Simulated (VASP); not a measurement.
# AlOs (Pm-3m) in VASP: further runs

AlOs is run at these levels: PBEsol; tasks: single point.

Everything below comes from runs of VASP 6.6.1. Logs are shortened: lines on timing, memory, paths and dates and some standing lists are left out, and cuts for length are marked.

**1. The cell of the first run**

The structure is cubic, space group Pm-3m (No. 221). The conventional cell has a = 2.957 Å, b = 2.957 Å, c = 2.957 Å, α = 90.00°, β = 90.00°, γ = 90.00°. Al (site symmetry m-3m) has 8 Os at 2.56 Å and 6 Al at 2.96 Å within 3.4 Å. Within 3.4 Å of Os (site symmetry m-3m) lie 8 Al at 2.56 Å and 6 Os at 2.96 Å.

**2. Single point, PBEsol**

INCAR reads:

```
SYSTEM = AlOs
  PREC = Accurate
  ENCUT = 520
  EDIFF = 1E-7
  ISMEAR = -1
  SIGMA = 0.08
  LREAL = .FALSE.
  LASPH = .TRUE.
  NELM = 60
  ALGO = Normal
  ISIF = 2
  LWAVE = .FALSE.
  LCHARG = .FALSE.
  GGA = PS
  NBANDS = 12
```

KPOINTS reads:

```
regular mesh
0
G
  16 16 16
  0 0 0
```

POSCAR reads:

```
AlOs
1.0
    2.9568549014      0.0000000000      0.0000000000
    0.0000000000      2.9568549014      0.0000000000
    0.0000000000      0.0000000000      2.9568549014
Al Os
1 1
Direct
    0.0000000000      0.0000000000      0.0000000000
    0.5000000000      0.5000000000      0.5000000000
```

Potentials or basis: VASP PAW PBE potentials, release 64 (Al, Os).

On the command line:

```
$ cat potpaw_PBE.64/Al/POTCAR potpaw_PBE.64/Os/POTCAR > POTCAR
$ mpirun -np 1 vasp_std > vasp.out
```

OUTCAR:

```text
SYSTEM = AlOs
   PREC = Accurate
   ENCUT = 520
   EDIFF = 1E-7
   ISMEAR = -1
   LREAL = .FALSE.
   LASPH = .TRUE.
   NELM = 60
   ISIF = 2
   GGA = PS

 ion  position               nearest neighbor table
   1  0.000  0.000  0.000-   2 2.56   2 2.56   2 2.56   2 2.56   2 2.56   2 2.56   2 2.56   2 2.56

   2  0.500  0.500  0.500-   1 2.56   1 2.56   1 2.56   1 2.56   1 2.56   1 2.56   1 2.56   1 2.56

  LATTYP: Found a simple cubic cell.
 ALAT       =     2.9568549014

  Lattice vectors:

 A1 = (   2.9568549014,   0.0000000000,   0.0000000000)
 A2 = (   0.0000000000,   2.9568549014,   0.0000000000)
 A3 = (   0.0000000000,   0.0000000000,   2.9568549014)

Analysis of symmetry for initial positions (statically):
=====================================================================
 Subroutine PRICEL returns:
 Original cell was already a primitive cell.

 Routine SETGRP: Setting up the symmetry group for a
 simple cubic supercell.

 Subroutine GETGRP returns: Found 48 space group operations
 (whereof 48 operations were pure point group operations)
 out of a pool of 48 trial point group operations.

The static configuration has the point symmetry O_h .

Analysis of symmetry for dynamics (positions and initial velocities):
=====================================================================
 Subroutine PRICEL returns:
 Original cell was already a primitive cell.

 Routine SETGRP: Setting up the symmetry group for a
 simple cubic supercell.

 Subroutine GETGRP returns: Found 48 space group operations
 (whereof 48 operations were pure point group operations)
 out of a pool of 48 trial point group operations.

The dynamic configuration has the point symmetry O_h .

 Subroutine INISYM returns: Found 48 space group operations
 (whereof 48 operations are pure point group operations),
 and found     1 'primitive' translations

----------------------------------------------------------------------------------------

                                     Primitive cell

  volume of cell :      25.8518

  direct lattice vectors                    reciprocal lattice vectors
     2.956854901  0.000000000  0.000000000     0.338197184  0.000000000  0.000000000
     0.000000000  2.956854901  0.000000000     0.000000000  0.338197184  0.000000000
     0.000000000  0.000000000  2.956854901     0.000000000  0.000000000  0.338197184

  length of vectors
     2.956854901  2.956854901  2.956854901     0.338197184  0.338197184  0.338197184

  position of ions in fractional coordinates (direct lattice)
     0.000000000  0.000000000  0.000000000
     0.500000000  0.500000000  0.500000000

  ion indices of the primitive-cell ions
   primitive index   ion index
                 1           1
                 2           2

----------------------------------------------------------------------------------------

 KPOINTS: regular mesh

Automatic generation of k-mesh.
 Grid dimensions read from file:
 generate k-points for:   16   16   16

 Generating k-lattice:

  Cartesian coordinates                     Fractional coordinates (reciprocal lattice)
     0.021137324  0.000000000  0.000000000     0.062500000  0.000000000  0.000000000
     0.000000000  0.021137324  0.000000000     0.000000000  0.062500000  0.000000000
     0.000000000  0.000000000  0.021137324     0.000000000  0.000000000  0.062500000

  Length of vectors
     0.021137324  0.021137324  0.021137324

  Shift w.r.t. Gamma in fractional coordinates (k-lattice)
     0.000000000  0.000000000  0.000000000

 Subroutine IBZKPT returns following result:
 ===========================================

 Found    165 irreducible k-points:

 Following reciprocal coordinates:
            Coordinates               Weight
  0.000000  0.000000  0.000000      1.000000
  0.062500  0.000000  0.000000      6.000000
  0.125000  0.000000  0.000000      6.000000
  0.187500  0.000000  0.000000      6.000000
  0.250000  0.000000  0.000000      6.000000
  0.312500  0.000000  0.000000      6.000000
[... 16 lines left out ...]
  0.437500  0.125000  0.000000     24.000000
  0.500000  0.125000  0.000000     12.000000
 [... further k-points ...]
   k-points           NKPTS =    165   k-points in BZ     NKDIM =    165   number of bands    NBANDS=     12
   number of dos      NEDOS =    301   number of ions     NIONS =      2
   total plane-waves  NPLWV =  13824
   dimension x,y,z NGX =    24 NGY =   24 NGZ =   24
   dimension x,y,z NGXF=    48 NGYF=   48 NGZF=   48
   ions per type =               1   1
   NGX,Y,Z   is equivalent  to a cutoff of  13.49, 13.49, 13.49 a.u.
   NGXF,Y,Z  is equivalent  to a cutoff of  26.99, 26.99, 26.99 a.u.
 SYSTEM =  AlOs
   PREC   = accura    normal or accurate (medium, high low for compatibility)
   ISTART =      0    job   : 0-new  1-cont  2-samecut
   ICHARG =      2    charge: 1-file 2-atom 10-const
   ISPIN  =      1    spin polarized calculation?
   LNONCOLLINEAR =      F non collinear calculations
   LSORBIT =      F    spin-orbit coupling
   LASPH  =      T    aspherical Exc in radial PAW
   ENCUT  =  520.0 eV  38.22 Ry    6.18 a.u.   5.50  5.50  5.50*2*pi/ulx,y,z
   NELM   =     60;   NELMIN=  2; NELMDL= -5     # of ELM steps
   EDIFF  = 0.1E-06   stopping-criterion for ELM
   LREAL  =      F    real-space projection
   EDIFFG = 0.1E-05   stopping-criterion for IOM
   NSW    =      0    number of steps for IOM
   IBRION =     -1    ionic relax: 0-MD 1-quasi-New 2-CG
   NFREE  =      0    steps in history (QN), initial steepest desc. (CG)
   ISIF   =      2    stress and relaxation
   ISYM   =      2    0-nonsym 1-usesym 2-fastsym
   POTIM  = 0.5000    time-step for ionic-motion
   TEBEG  =    0.0;   TEEND  =   0.0 temperature during run
   PSTRESS=    0.0 pullay stress
   NELECT =      11.0000    total number of electrons
   NUPDOWN=      -1.0000    fix difference up-down
   EMIN   =  10.00;   EMAX   =-10.00  energy-range for DOS
   EFERMI =   0.00;   METHOD = LEGACY
   ISMEAR =    -1;   SIGMA  =   0.08  broadening in eV -4-tet -1-fermi 0-gaus
   EFERMI_NEDOS =   21; number of points for ismear=-14 and -15
   IALGO  =     38    algorithm
   IMIX   =      4    mixing-type and parameters
     AMIX     =   0.40;   BMIX     =  1.00
     AMIX_MAG =   1.60;   BMIX_MAG =  1.00
  volume/ion in A,a.u.               =      12.93        87.23
  Fermi-wavevector in a.u.,A,eV,Ry     =   1.231334  2.326883 20.628913  1.516182
  Thomas-Fermi vector in A             =   2.366147
   LORBIT       =      0    0 simple, 1 ext, 2 COOP (PROOUT), +10 PAW based schemes
   GGA     = PS    functional components
   LHFCALC =     F    Hartree Fock is set to
   AEXX    =    0.0000 exact exchange contribution
   IVDW    =     0    specifies the selected vdW correction
   LEPSILON=     F    determine dielectric tensor
   LRPA    =     F    only Hartree local field effects (RPA)
 non-spin polarized calculation
  energy-cutoff  :      520.00
  volume of cell :       25.85
 maximum number of plane-waves:       739
 NGX is ok and might be reduce to    24
   NGX = 11   NGY = 11   NGZ = 11

 number of electron      11.0000001 magnetization

 Free energy of the ion-electron system (eV)
  ---------------------------------------------------
  ext. energy  EPLUGINS =         0.00000000
  ---------------------------------------------------
  free energy    TOTEN  =       -17.05865647 eV

  energy without entropy =      -17.03150590  energy(sigma->0) =      -17.04508118

 E-fermi :   9.4362     XC(G=0): -12.9215

 val. band max:        9.4247595019   @ k =   0.3750   0.3750   0.3125
 cond. band min:       9.4407980963   @ k =   0.5000   0.4375   0.1250
 fundamental gap:      0.0160385943
 Fermi energy:         9.4361706778

 k-point     1 :       0.0000    0.0000    0.0000
  band No.  band energies     occupation
      1      -1.8235      2.00000
      2       4.9685      2.00000
      3       4.9685      2.00000
      4       9.8778      0.00798
      5       9.8778      0.00798
      6       9.8778      0.00798
      7      15.2249      0.00000
      8      15.2249      0.00000
      9      15.2249      0.00000
     10      21.2166      0.00000
     11      21.2166      0.00000
     12      23.3874      0.00000

 k-point     2 :       0.0625    0.0000    0.0000
  band No.  band energies     occupation
      1      -1.7399      2.00000
      2       4.9996      2.00000
      3       5.0045      2.00000
      4       9.7360      0.04606
      5       9.7360      0.04605
      6       9.8911      0.00676
      7      14.8631      0.00000
      8      15.4192      0.00000
      9      15.4192      0.00000
     10      20.9419      0.00000
     11      21.4603      0.00000
     12      23.6852      0.00000

 k-point     3 :       0.1250    0.0000    0.0000
  band No.  band energies     occupation
      1      -1.4928      2.00000
      2       5.0901      2.00000
      3       5.0931      2.00000
      4       9.3744      1.36817
      5       9.3744      1.36814
      6       9.9293      0.00420
      7      14.0368      0.00000
      8      15.9379      0.00000
      9      15.9379      0.00000
     10      20.2449      0.00000
     11      21.8667      0.00000
     12      24.6503      0.00000
[... 286 lines left out ...]
 k-point    23 :       0.4375    0.1250    0.0000
  band No.  band energies     occupation
      1       1.8344      2.00000
      2       3.7278      2.00000
      3       6.0778      2.00000
      4       7.4499      2.00000
      5       7.6263      2.00000
      6       9.8056      0.01955
      7      12.1796      0.00000
      8      17.0290      0.00000
      9      18.2935      0.00000
     10      20.6841      0.00000
     11      21.9163      0.00000
     12      23.1745      0.00000

 k-point    24 :       0.5000    0.1250    0.0000
  band No.  band energies     occupation
      1       2.3071      2.00000
      2       3.2710      2.00000
      3       6.1319      2.00000
      4       7.4087      2.00000
      5       7.5620      2.00000
      6       9.8219      0.01597
      7      12.2057      0.00000
      8      16.9487      0.00000
      9      18.5245      0.00000
     10      21.1073      0.00000
     11      21.4650      0.00000
     12      22.7272      0.00000

 [... further k-points ...]

------------------------ aborting loop because EDIFF is reached ----------------------------------------

  FORCE on cell =-STRESS in cart. coord.  units (eV):
  Direction    XX          YY          ZZ          XY          YZ          ZX
  --------------------------------------------------------------------------------------
  -------------------------------------------------------------------------------------
  Total        1.7333537      1.7333537      1.7333537     -0.0000000     -0.0000000      0.0000000
  in kB      107.4255857    107.4255857    107.4255857     -0.0000000     -0.0000000      0.0000000
  external PRESSURE =     107.4255857 kB  Pullay stress =       0.0000000 kB

 VOLUME and BASIS-vectors are now :
 -----------------------------------------------------------------------------
  energy-cutoff  :      520.00
  volume of cell :       25.85
      direct lattice vectors                 reciprocal lattice vectors
     2.956854901  0.000000000  0.000000000     0.338197184  0.000000000  0.000000000
     0.000000000  2.956854901  0.000000000     0.000000000  0.338197184  0.000000000
     0.000000000  0.000000000  2.956854901     0.000000000  0.000000000  0.338197184

 POSITION                                       TOTAL-FORCE (eV/Angst)
 -----------------------------------------------------------------------------------
      0.00000      0.00000      0.00000         0.000000      0.000000      0.000000
      1.47843      1.47843      1.47843         0.000000      0.000000      0.000000
 -----------------------------------------------------------------------------------
    total drift:                                0.000000     -0.000000     -0.000000

  FREE ENERGIE OF THE ION-ELECTRON SYSTEM (eV)
  ---------------------------------------------------
  free  energy   TOTEN  =       -17.0586564693 eV

  energy  without entropy=      -17.0315059002  energy(sigma->0) =      -17.04508118
```

It took 11 s on 1 thread of Intel Xeon 6975P-C (Granite Rapids), shared host; peak memory 0.18 GiB.

Results:

```yaml
Free_energy: -17.0587 eV
Pressure: 10.7 GPa
Band_gap_on_the_k_mesh: zero (an odd number of electrons rules out a gap without spin polarisation)
```

Caveat: the cell stands under pressure; the PAW data sets were made with another functional, which shifts forces and pressure a little; spin-orbit coupling is left out, which moves the levels of the heavy elements.

**3. Single point, PBEsol**

This run uses another cell than the first one, of 13.20 Å³/atom.

INCAR reads:

```
SYSTEM = AlOs
PREC = Accurate
ENCUT = 520
EDIFF = 1E-6
ISMEAR = -1
SIGMA = 0.08
LREAL = .FALSE.
LASPH = .TRUE.
NELM = 60
ALGO = Normal
ISIF = 2
LWAVE = .FALSE.
LCHARG = .FALSE.
GGA = PS
NBANDS = 12
```

KPOINTS is that of step 2.

POSCAR reads:

```
AlOs
1.0
    2.9779409196      0.0000000000      0.0000000000
    0.0000000000      2.9779409196      0.0000000000
    0.0000000000      0.0000000000      2.9779409196
Al Os
1 1
Direct
    0.0000000000      0.0000000000      0.0000000000
    0.5000000000      0.5000000000      0.5000000000
```

Potentials or basis: VASP PAW PBE potentials, release 64 (Al, Os).

On the command line:

```
$ cat potpaw_PBE.64/Al/POTCAR potpaw_PBE.64/Os/POTCAR > POTCAR
$ mpirun -np 1 vasp_std > vasp.out
```

Wall time 10 s (1 thread of Intel Xeon 6975P-C (Granite Rapids), shared host); peak memory 0.18 GiB.

The run converged. Its results:

| Property | Result |
| --- | --- |
| Free energy | -17.0853 eV |
| Pressure | 4.6 GPa |
| Band gap on the k mesh | zero (an odd number of electrons rules out a gap without spin polarisation) |

Levels at points of the mesh, in eV from the Fermi level:
```csv
k point,band 2,band 3,band 4,band 5,band 6,band 7,band 8,band 9,band 10,band 11
"(0.00, 0.00, 0.00)",-4.33,-4.33,0.42,0.42,0.42,5.69,5.69,5.69,11.65,11.65
"(0.50, 0.00, 0.00)",-5.99,-3.40,-1.89,-1.89,0.78,2.67,7.04,10.63,10.63,12.99
"(0.50, 0.50, 0.00)",-4.22,-1.90,-1.90,-1.35,-1.35,2.24,4.55,7.55,10.39,14.11
"(0.50, 0.50, 0.50)",-5.38,-5.38,2.35,2.38,2.38,3.53,3.53,3.53,8.85,10.04
```

Caveat: the cell stands under pressure; the PAW data sets were made with another functional, which shifts forces and pressure a little; spin-orbit coupling is left out, which moves the levels of the heavy elements.

**4. Single point, PBEsol**

This run uses another cell than the first one, of 13.41 Å³/atom.

INCAR reads:

```
PREC = Accurate
ENCUT = 520
EDIFF = 1E-6
ISMEAR = -1
SIGMA = 0.08
LREAL = False
LASPH = True
NELM = 60
ALGO = Normal
ISIF = 2
LWAVE = False
LCHARG = False
GGA = PS
NBANDS = 12
```

KPOINTS reads:

```
regular mesh
0
Gamma
  16 16 16
```

POSCAR reads:

```
AlOs
1.0
    2.9933022622      0.0000000000      0.0000000000
    0.0000000000      2.9933022622      0.0000000000
    0.0000000000      0.0000000000      2.9933022622
Al Os
1 1
Direct
    0.0000000000      0.0000000000      0.0000000000
    0.5000000000      0.5000000000      0.5000000000
```

On the command line:

```
$ cat potpaw_PBE.64/Al/POTCAR potpaw_PBE.64/Os/POTCAR > POTCAR
$ mpirun -np 1 vasp_std > vasp.out
```

Run time: 11 s. Hardware: 1 thread of Intel Xeon 6975P-C (Granite Rapids), shared host; peak memory 0.18 GiB.

The run converged. Its results:

```yaml
Free_energy: -17.0919 eV
Pressure: 0.5 GPa
Band_gap_on_the_k_mesh: zero (an odd number of electrons rules out a gap without spin polarisation)
```

Levels at points of the mesh, in eV from the Fermi level:
```
           k point  band 4  band 5  band 6  band 7  band 8  band 9
(0.00, 0.00, 0.00)    0.41    0.41    0.41    5.63    5.63    5.63
(0.50, 0.00, 0.00)   -1.86   -1.86    0.76    2.60    7.06   10.55
(0.50, 0.50, 0.00)   -1.88   -1.32   -1.32    2.19    4.44    7.36
(0.50, 0.50, 0.50)    2.27    2.32    2.32    3.50    3.50    3.50
```

Caveat: the PAW data sets were made with another functional, which shifts forces and pressure a little; spin-orbit coupling is left out, which moves the levels of the heavy elements.

**5. The runs side by side**

| cell | gap on the mesh (eV) | pressure (GPa) |
| --- | --- | --- |
| a = 2.957 Å, 2 atoms | none | 10.7 |
| a = 2.978 Å, 2 atoms | none | 4.6 |
| a = 2.993 Å, 2 atoms | none | 0.5 |

Alike in all rows: task single point; level PBEsol; potentials or basis VASP PAW PBE potentials, release 64 (Al, Os); no spin polarisation; k mesh 16 × 16 × 16; cutoff (eV) 520; smearing fermi-dirac 0.08 eV.

Caveats: the PAW data sets were made with another functional, which shifts forces and pressure a little; spin-orbit coupling is left out, which moves the levels of the heavy elements; the cell stands under pressure (at least some runs).

Absolute energies hang on the potentials; compare differences alone.
